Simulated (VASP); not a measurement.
# Which magnetic order does CuWO4 take?

Wanted: the lowest of several collinear orders of CuWO4. The start is a cell from a database of measured crystal structures.

Program: VASP 6.6.1. Level of theory: PBE, DFT+U (Cu d 6 eV), spin-polarised, from parallel moments; plane waves and PAW (Cu, W, O), in the first sound run; inputs show where later runs differ. Results are calculated unless marked as measured.

## (1) Starting point

The cell holds 12 atoms: 2 Cu, 2 W and 8 O. Cell: a = 4.696 Å, b = 4.874 Å, c = 5.829 Å, α = 88.4°, β = 82.8°, γ = 87.6°.

Structure file:

```cif
data_structure
_symmetry_space_group_name_H-M 'P 1'
_symmetry_Int_Tables_number 1
_cell_length_a 4.6964
_cell_length_b 4.8736
_cell_length_c 5.8287
_cell_angle_alpha 88.370
_cell_angle_beta 82.790
_cell_angle_gamma 87.560
_cell_volume 132.20
loop_
_atom_site_label
_atom_site_type_symbol
_atom_site_fract_x
_atom_site_fract_y
_atom_site_fract_z
_atom_site_occupancy
Cu1 Cu 0.49620 0.76380 0.66210 1
Cu2 Cu 0.50380 0.23620 0.33790 1
W3 W 0.01660 0.73300 0.17450 1
W4 W 0.98340 0.26700 0.82550 1
O5 O 0.24810 0.58290 0.35560 1
O6 O 0.75190 0.41710 0.64440 1
O7 O 0.22430 0.56760 0.87690 1
O8 O 0.77570 0.43240 0.12310 1
O9 O 0.72930 0.90440 0.38590 1
O10 O 0.27070 0.09560 0.61410 1
O11 O 0.78450 0.94880 0.90360 1
O12 O 0.21550 0.05120 0.09640 1
```

## (2) Magnetic order, 12 atoms, start order ferro

Each run starts from other signs of the moments at the same geometry and cutoff; gentle mixing helps it keep them. Any wave vector in a name is a fraction of the reciprocal vectors of the first cell as typed.

Contents of INCAR:

```
SYSTEM = CuWO4
PREC = Normal
ENCUT = 480
EDIFF = 1E-06
NELM = 150
ISMEAR = -1
SIGMA = 0.02
LREAL = .FALSE.
ALGO = Normal
GGA = PE
NBANDS = 52
ISPIN = 2
MAGMOM = 1 1 0 0 0 0 0 0 0 0 0 0
LDAU = .TRUE.
LDAUTYPE = 2
LDAUL = 2 -1 -1
LDAUU = 6 0 0
LDAUJ = 0 0 0
LDAUPRINT = 1
LASPH = .TRUE.
LMAXMIX = 4
LORBIT = 11
LWAVE = .FALSE.
LCHARG = .TRUE.
KPAR = 4
AMIX = 0.2
BMIX = 1E-04
AMIX_MAG = 0.8
BMIX_MAG = 1E-04
```

Contents of POSCAR:

```
CuWO4
1.0
    4.6964000000      0.0000000000      0.0000000000
    0.2074845662      4.8691813598      0.0000000000
    0.7315390857      0.1347758051      5.7810405412
Cu W O
2 2 8
Direct
    0.4962000000      0.7638000000      0.6621000000
    0.5038000000      0.2362000000      0.3379000000
    0.0166000000      0.7330000000      0.1745000000
    0.9834000000      0.2670000000      0.8255000000
    0.2481000000      0.5829000000      0.3556000000
    0.7519000000      0.4171000000      0.6444000000
    0.2243000000      0.5676000000      0.8769000000
    0.7757000000      0.4324000000      0.1231000000
    0.7293000000      0.9044000000      0.3859000000
    0.2707000000      0.0956000000      0.6141000000
    0.7845000000      0.9488000000      0.9036000000
    0.2155000000      0.0512000000      0.0964000000
```

Contents of KPOINTS:

```
Automatic mesh
0
Gamma
6 6 6
0 0 0
```

PAW data sets: Cu, W and O (PBE family, release 64).

The run is started by

```bash
$ mpirun -np 4 vasp_std
```

The program printed:

```text
[banner, memory and clock lines left out]
running    4 mpi-ranks, on    1 nodes
 distrk:  each k-point on    1 cores,    4 groups
 distr:  one band on    1 cores,    1 groups

 POSCAR found type information on POSCAR CuW O
 POSCAR found :  3 types and      12 ions
 LDA part: xc-table for (Slater+PW92), standard interpolation
 POSCAR, INCAR and KPOINTS ok, starting setup
 FFT: planning ... GRIDC
 FFT: planning ... GRID_SOFT
 FFT: planning ... GRID
 WAVECAR not read
 entering main loop
       N       E                     dE             d eps       ncg     rms          rms(c)
DAV:   1     0.101803274811E+04    0.10180E+04   -0.36746E+04 23320   0.182E+03
DAV:   2     0.790148125549E+02   -0.93902E+03   -0.86996E+03 25548   0.501E+02
DAV:   3    -0.954072819459E+02   -0.17442E+03   -0.16614E+03 26188   0.224E+02
DAV:   4    -0.108525039870E+03   -0.13118E+02   -0.12852E+02 33120   0.663E+01
DAV:   5    -0.109000899397E+03   -0.47586E+00   -0.47428E+00 31400   0.119E+01    0.790E+01
DAV:   6    -0.905265020033E+02    0.18474E+02   -0.35204E+01 34528   0.634E+01    0.453E+01
DAV:   7    -0.891062911691E+02    0.14202E+01   -0.21923E+01 39488   0.833E+01    0.196E+01
DAV:   8    -0.889909372899E+02    0.11535E+00   -0.68277E+00 35836   0.343E+01    0.188E+01
DAV:   9    -0.887165365389E+02    0.27440E+00   -0.12320E+00 34840   0.119E+01    0.225E+00
DAV:  10    -0.886843236422E+02    0.32213E-01   -0.26296E-01 34852   0.432E+00    0.222E+00
DAV:  11    -0.886864912275E+02   -0.21676E-02   -0.47452E-02 33768   0.514E+00    0.796E-01
DAV:  12    -0.886809211582E+02    0.55701E-02   -0.25113E-02 33404   0.263E+00    0.641E-01
DAV:  13    -0.886816070446E+02   -0.68589E-03   -0.46416E-03 33384   0.523E-01    0.213E-01
DAV:  14    -0.886817198523E+02   -0.11281E-03   -0.47390E-04 35096   0.196E-01    0.126E-01
DAV:  15    -0.886817957964E+02   -0.75944E-04   -0.11696E-04 35584   0.213E-01    0.666E-02
DAV:  16    -0.886818480504E+02   -0.52254E-04   -0.11184E-04 37432   0.134E-01    0.250E-02
DAV:  17    -0.886818541060E+02   -0.60556E-05   -0.31866E-05 35740   0.955E-02    0.282E-02
DAV:  18    -0.886818549283E+02   -0.82234E-06   -0.10120E-05 32200   0.280E-02    0.153E-02
DAV:  19    -0.886818593417E+02   -0.44134E-05   -0.27836E-06 18272   0.502E-02    0.811E-03
DAV:  20    -0.886818614856E+02   -0.21439E-05   -0.14212E-06 15708   0.383E-02    0.611E-03
DAV:  21    -0.886818633882E+02   -0.19026E-05   -0.23805E-06 18156   0.406E-02    0.416E-03
DAV:  22    -0.886818648504E+02   -0.14622E-05   -0.32300E-06 19392   0.406E-02    0.288E-03
DAV:  23    -0.886818652738E+02   -0.42346E-06   -0.28969E-06 20076   0.172E-02
   1 F= -.88681865E+02 E0= -.88681865E+02  d E =-.216939E-10  mag=     2.0000
```

It took 3 min on 4 MPI ranks of AMD EPYC 9R45, shared host; peak memory 3.5 GiB; 12 min of CPU time.

Lines that name or quote the potential files are left out of all logs, and their timing lines are given in words.

From OUTCAR (step 2):

```text
ion  position               nearest neighbor table
   1  0.496  0.764  0.662-  10 1.93   7 1.94   9 1.95   6 2.03  11 2.30
   2  0.504  0.236  0.338-   9 1.93   8 1.94  10 1.95   5 2.03  12 2.30
   3  0.017  0.733  0.175-   5 1.73  12 1.86   9 1.89   8 1.94   7 2.05  11 2.24   4 3.11   4 3.27

  LATTYP: Found a triclinic cell.
 ALAT       =     4.6964000000
 B/A-ratio  =     1.4929153639
 C/A-ratio  =     1.0377310280
 COS(alpha) =     0.0048696994
 COS(beta)  =     0.0425731628
 COS(gamma) =     0.5654935949

 Subroutine GETGRP returns: Found  2 space group operations
 (whereof  2 operations were pure point group operations)

The static configuration has the point symmetry S_2 .

 Found    112 irreducible k-points:

   k-points           NKPTS =    112   k-points in BZ     NKDIM =    112   number of bands    NBANDS=     52

   dimension x,y,z NGX =    28 NGY =   28 NGZ =   32
   dimension x,y,z NGXF=    56 NGYF=   56 NGZF=   64

   ENCUT  =  480.0 eV  35.28 Ry    5.94 a.u.   8.39  8.71 10.41*2*pi/ulx,y,z

   NELECT =      82.0000    total number of electrons

 k-points in reciprocal lattice and weights: Automatic mesh
   0.00000000  0.00000000  0.00000000       0.005
   0.16666667 -0.00000000 -0.00000000       0.009
   0.33333333 -0.00000000 -0.00000000       0.009
   0.50000000  0.00000000  0.00000000       0.005
   0.00000000  0.16666667  0.00000000       0.009
   0.16666667  0.16666667  0.00000000       0.009
   0.33333333  0.16666667 -0.00000000       0.009
   0.50000000  0.16666667  0.00000000       0.009
  -0.33333333  0.16666667  0.00000000       0.009
[...]
0.33333333  0.50000000  0.50000000       0.009
   0.50000000  0.50000000  0.50000000       0.005

atom =   1  type =  1  l = 2

 onsite density matrix

spin component  1

  0.9994 -0.0064  0.0139 -0.0093  0.0091
 -0.0064  0.9835 -0.0047  0.0076  0.0001
  0.0139 -0.0047  0.9875 -0.0074  0.0054
 -0.0093  0.0076 -0.0074  0.9903 -0.0044
  0.0091  0.0001  0.0054 -0.0044  0.9817

spin component  2

  0.6553  0.1200 -0.2223  0.2135 -0.1247
  0.1200  0.9345  0.0827 -0.0760  0.0498
 -0.2223  0.0827  0.8228  0.1464 -0.0868
  0.2135 -0.0760  0.1464  0.8423  0.0823
 -0.1247  0.0498 -0.0868  0.0823  0.9281

 occupancies and eigenvectors

  o =  0.2691  v =  0.0000  0.0000  0.0000  0.0000  0.0000 -0.6752  0.2499 -0.4664  0.4415 -0.2632      0.0000  0.0000  0.0000  0.0000  0.0000  0.0000  0.0000  0.0000  0.0000  0.0000
  o =  0.9740  v =  0.0000  0.0000  0.0000  0.0000  0.0000 -0.3049 -0.5774  0.0232  0.2995  0.6953      0.0000  0.0000  0.0000  0.0000  0.0000  0.0000  0.0000  0.0000  0.0000  0.0000
  o =  0.9758  v =  0.3058  0.5613 -0.0141 -0.3155 -0.7012  0.0000  0.0000  0.0000  0.0000  0.0000      0.0000  0.0000  0.0000  0.0000  0.0000  0.0000  0.0000  0.0000  0.0000  0.0000
  o =  0.9766  v =  0.0000  0.0000  0.0000  0.0000  0.0000 -0.4496  0.1531  0.8681  0.0667 -0.1277      0.0000  0.0000  0.0000  0.0000  0.0000  0.0000  0.0000  0.0000  0.0000  0.0000
  o =  0.9782  v = -0.4576  0.1522  0.8675  0.0421 -0.1142  0.0000  0.0000  0.0000  0.0000  0.0000      0.0000  0.0000  0.0000  0.0000  0.0000  0.0000  0.0000  0.0000  0.0000  0.0000
  o =  0.9797  v =  0.0000  0.0000  0.0000  0.0000  0.0000 -0.2850  0.5470 -0.1199 -0.5358  0.5640      0.0000  0.0000  0.0000  0.0000  0.0000  0.0000  0.0000  0.0000  0.0000  0.0000
  o =  0.9806  v = -0.2473  0.5667 -0.1286 -0.5147  0.5799  0.0000  0.0000  0.0000  0.0000  0.0000      0.0000  0.0000  0.0000  0.0000  0.0000  0.0000  0.0000  0.0000  0.0000  0.0000
  o =  0.9837  v =  0.0000  0.0000  0.0000  0.0000  0.0000 -0.4097 -0.5306 -0.1179 -0.6510 -0.3359      0.0000  0.0000  0.0000  0.0000  0.0000  0.0000  0.0000  0.0000  0.0000  0.0000
  o =  0.9870  v =  0.4142  0.5219  0.1329  0.6726  0.2931  0.0000  0.0000  0.0000  0.0000  0.0000      0.0000  0.0000  0.0000  0.0000  0.0000  0.0000  0.0000  0.0000  0.0000  0.0000
  o =  1.0207  v = -0.6814  0.2613 -0.4615  0.4259 -0.2703  0.0000  0.0000  0.0000  0.0000  0.0000      0.0000  0.0000  0.0000  0.0000  0.0000  0.0000  0.0000  0.0000  0.0000  0.0000

atom =   2  type =  1  l = 2

 onsite density matrix

spin component  1

spin component  2

 occupancies and eigenvectors

 average (electrostatic) potential at core
       1 -67.3457       2 -67.3457       3 -43.4589       4 -43.4589       5 -71.9006
       6 -71.9006       7 -71.5442       8 -71.5442       9 -71.3467      10 -71.3467
      11 -70.9274      12 -70.9274

 E-fermi :   3.1918

 spin component 1
 k-point     1 :       0.0000    0.0000    0.0000
  band No.  band energies     occupation
    ...
     38       1.6745      1.00000
     39       1.9337      1.00000
     40       2.3230      1.00000
     41       2.3646      1.00000
     42       2.6071      1.00000
     43       6.0589      0.00000
     44       6.3308      0.00000
     45       6.3471      0.00000
     46       6.8393      0.00000
     47       6.9263      0.00000
    ...

 k-point     2 :       0.1667   -0.0000   -0.0000
  band No.  band energies     occupation
    ...
     38       1.7402      1.00000
     39       2.0182      1.00000
     40       2.2340      1.00000
     41       2.3911      1.00000
     42       2.5470      1.00000
     43       6.0619      0.00000
     44       6.2385      0.00000
     45       6.3579      0.00000
     46       6.8004      0.00000
     47       7.0178      0.00000
    ...

 k-point     3 :       0.3333   -0.0000   -0.0000
  band No.  band energies     occupation
    ...
     38       1.8775      1.00000
     39       1.9407      1.00000
     40       2.1998      1.00000
     41       2.4220      1.00000
     42       2.6960      1.00000
     43       6.1276      0.00000
     44       6.1451      0.00000
     45       6.3123      0.00000
     46       6.8000      0.00000
     47       7.0030      0.00000
    ...

 k-point     4 :       0.5000    0.0000    0.0000
  band No.  band energies     occupation
    ...
     38       1.8598      1.00000
     39       2.0026      1.00000
     40       2.1852      1.00000
     41       2.6149      1.00000
     42       2.6821      1.00000
     43       6.1132      0.00000
     44       6.1929      0.00000
     45       6.2820      0.00000
     46       6.8494      0.00000
     47       6.8941      0.00000
    ...

 k-point     5 :       0.0000    0.1667    0.0000
  band No.  band energies     occupation
    ...
     38       1.7628      1.00000
     39       1.9968      1.00000
     40       2.2373      1.00000
     41       2.3478      1.00000
     42       2.7116      1.00000
     43       6.1331      0.00000
     44       6.2243      0.00000
     45       6.3259      0.00000
     46       6.7450      0.00000
     47       6.9036      0.00000
    ...

 k-point     6 :       0.1667    0.1667    0.0000
  band No.  band energies     occupation
    ...
     38       1.8703      1.00000
     39       1.8779      1.00000
     40       2.1688      1.00000
     41       2.3911      1.00000
     42       2.7144      1.00000
     43       6.0789      0.00000
     44       6.1815      0.00000
     45       6.3944      0.00000
     46       6.6657      0.00000
     47       6.9277      0.00000
    ...

  Total        6.6037596      5.5839186      5.7629134     -0.5149737     -1.1041285      2.9717704
  in kB       80.0340495     67.6741201     69.8434417     -6.2412067    -13.3814490     36.0162745
  external PRESSURE =      72.5172038 kB  Pullay stress =       0.0000000 kB

  energy-cutoff  :      480.00
  volume of cell :      132.20
      direct lattice vectors                 reciprocal lattice vectors
     4.696400000  0.000000000  0.000000000     0.212929052 -0.009073289 -0.026732742
     0.207484566  4.869181360  0.000000000     0.000000000  0.205373332 -0.004787954
     0.731539086  0.134775805  5.781040541     0.000000000  0.000000000  0.172979240

 POSITION                                       TOTAL-FORCE (eV/Angst)
 -----------------------------------------------------------------------------------
      2.97318      3.80832      3.82763         0.433299     -0.233440     -0.116772
      2.66224      1.19564      1.95341        -0.433299      0.233440      0.116772
      0.35770      3.59263      1.00879        -0.906287      3.120501     -0.551324
      5.27772      1.41133      4.77225         0.906287     -3.120501      0.551324
      1.54625      2.88617      2.05574         1.345973     -1.374946      1.093239
      4.08917      2.11779      3.72530        -1.345973      1.374946     -1.093239
      1.81266      2.88193      5.06939         0.102676      0.465820      0.460384
      3.82277      2.12202      0.71165        -0.102676     -0.465820     -0.460384
      3.89503      4.45570      2.23090         0.590263     -0.478929     -0.462156
      1.74039      0.54826      3.55014        -0.590263      0.478929      0.462156
      4.54221      4.74166      5.22375         0.136469     -0.009629      0.063994
      1.09322      0.26229      0.55729        -0.136469      0.009629     -0.063994
 -----------------------------------------------------------------------------------
    total drift:                                0.000000      0.000000      0.000000

  FREE ENERGIE OF THE ION-ELECTRON SYSTEM (eV)
  ---------------------------------------------------
  free  energy   TOTEN  =       -88.6818652738 eV

  energy  without entropy=      -88.6818652738  energy(sigma->0) =      -88.68186527

 total charge
# of ion       s       p       d       tot
------------------------------------------
    1        0.327   0.370   9.105   9.802
    2        0.327   0.370   9.105   9.802
    3        0.742   1.067   4.243   6.051
    4        0.742   1.067   4.243   6.051
    5        1.585   3.475   0.000   5.060
    6        1.585   3.475   0.000   5.060
    7        1.568   3.522   0.000   5.089
    8        1.568   3.522   0.000   5.089
    9        1.567   3.487   0.000   5.055
   10        1.567   3.487   0.000   5.055
   11        1.580   3.452   0.000   5.032
   12        1.580   3.452   0.000   5.032
--------------------------------------------------
tot         14.738  30.744  26.696  72.178

 magnetization (x)
# of ion       s       p       d       tot
------------------------------------------
    1       -0.000   0.002   0.759   0.761
    2       -0.000   0.002   0.759   0.761
    3        0.004   0.005   0.021   0.030
    4        0.004   0.005   0.021   0.030
    5        0.004   0.033   0.000   0.037
    6        0.004   0.033   0.000   0.037
    7        0.004   0.037   0.000   0.041
    8        0.004   0.037   0.000   0.041
    9        0.009   0.088   0.000   0.097
   10        0.009   0.088   0.000   0.097
   11        0.000   0.017   0.000   0.017
   12        0.000   0.017   0.000   0.017
--------------------------------------------------
tot          0.042   0.364   1.561   1.967

[... 6 further parts left out ...]
```

The magnetic state follows from one typed start and may not be the lowest. The gap is read on the k-mesh alone, so it is an upper bound where the band edges lie off the mesh. The data set W keeps the semicore shell frozen, which is cheaper and a little less accurate.

This step gave:

```
electronic cycles                                 : 23
electrons                                         : 82
free energy (TOTEN)                               : -88.6819 eV
Fermi energy                                      : 3.192 eV
moment of the cell, from the last line of the log : 2 μB
metallic                                          : no
gap on the k-mesh                                 : 1.553 eV
least direct gap on the k-mesh                    : 1.645 eV
```

Spin moment in the PAW sphere by atom:

```csv
atom,spin moment in the PAW sphere (μB)
Cu1,0.761
Cu2,0.761
W3,0.030
W4,0.030
O5,0.037
O6,0.037
O7,0.041
O8,0.041
O9,0.097
O10,0.097
O11,0.017
O12,0.017
```

Force by atom:

```csv
atom,x (eV/Å),y (eV/Å),z (eV/Å),size
Cu1,0.43,-0.23,-0.12,0.51
Cu2,-0.43,0.23,0.12,0.51
W3,-0.91,3.12,-0.55,3.30
W4,0.91,-3.12,0.55,3.30
O5,1.35,-1.37,1.09,2.21
O6,-1.35,1.37,-1.09,2.21
O7,0.10,0.47,0.46,0.66
O8,-0.10,-0.47,-0.46,0.66
O9,0.59,-0.48,-0.46,0.89
O10,-0.59,0.48,0.46,0.89
O11,0.14,-0.01,0.06,0.15
O12,-0.14,0.01,-0.06,0.15
```

Spin density in the ab plane at fractional z = 0.356, with atoms of Cu and O within 0.2 Å of it.

Ten even steps from '_' (0.0 e/Å³) to '@' (1.3 e/Å³), each cell a mean:
```
____________________..______
____________________________
____________________________
____________________________
____________________________
____________________________
____________________________
____________________________
____________::______________
__________..##++..__________
__________..%%@@==__________
__________..--**++__________
______________....__________
____________________________
```
Columns run along a (4.7 Å), rows up along b (4.9 Å). Atoms in or near the plane, at fractional coordinates: Cu at (0.50, 0.24), O at (0.25, 0.58), O at (0.73, 0.90).

Valence density in the ab plane at fractional z = 0.356, with atoms of Cu and O within 0.2 Å of it. It is the smooth field of the valence electrons, not physical close to the nuclei.

Ten steps, logarithmic in the rise over the least value, from '_' (0 e/Å³) to '@' (14 e/Å³), each cell a mean:
```
..____________::==##%%##++::
......________::==##%%##++--
::..::::....__..--++**++==::
::--======::..__..::----::::
::==**##**==::____..........
::==##%%%%++::..________....
::--**####++::..__________..
..::--++==--::::......______
____..::::--==++==::..______
______..::++%%@@##==..______
______..::**@@@@%%++..______
________::++##%%##==::..____
________..::==++==----::..__
__________....::--++**++--..
```
Columns run along a (4.7 Å), rows up along b (4.9 Å). Atoms in or near the plane, at fractional coordinates: Cu at (0.50, 0.24), O at (0.25, 0.58), O at (0.73, 0.90).

The largest moment at the end is 0.76 μB, and the moments of the cell sum to 2.00 μB.

[end of part 1 of 3]

[Lines on the potential files, build, host, timing and source positions are cut from VASP's logs without a mark.]

[Logs are printed without paths, hosts, clocks, repeated set-up lines and the standing remarks that a program may print on its own settings, such as how far it seeks lower states.]

[Hosts, paths, dates, database ids (printed as entryN), source tags and the programs' standing remarks are cut or masked in the printed files.]

[Runs that stopped without an error message from VASP are left out.]

[In band tables of VASP the shares of atoms and orbitals are scaled to a sum of 1 inside the atoms' spheres.]
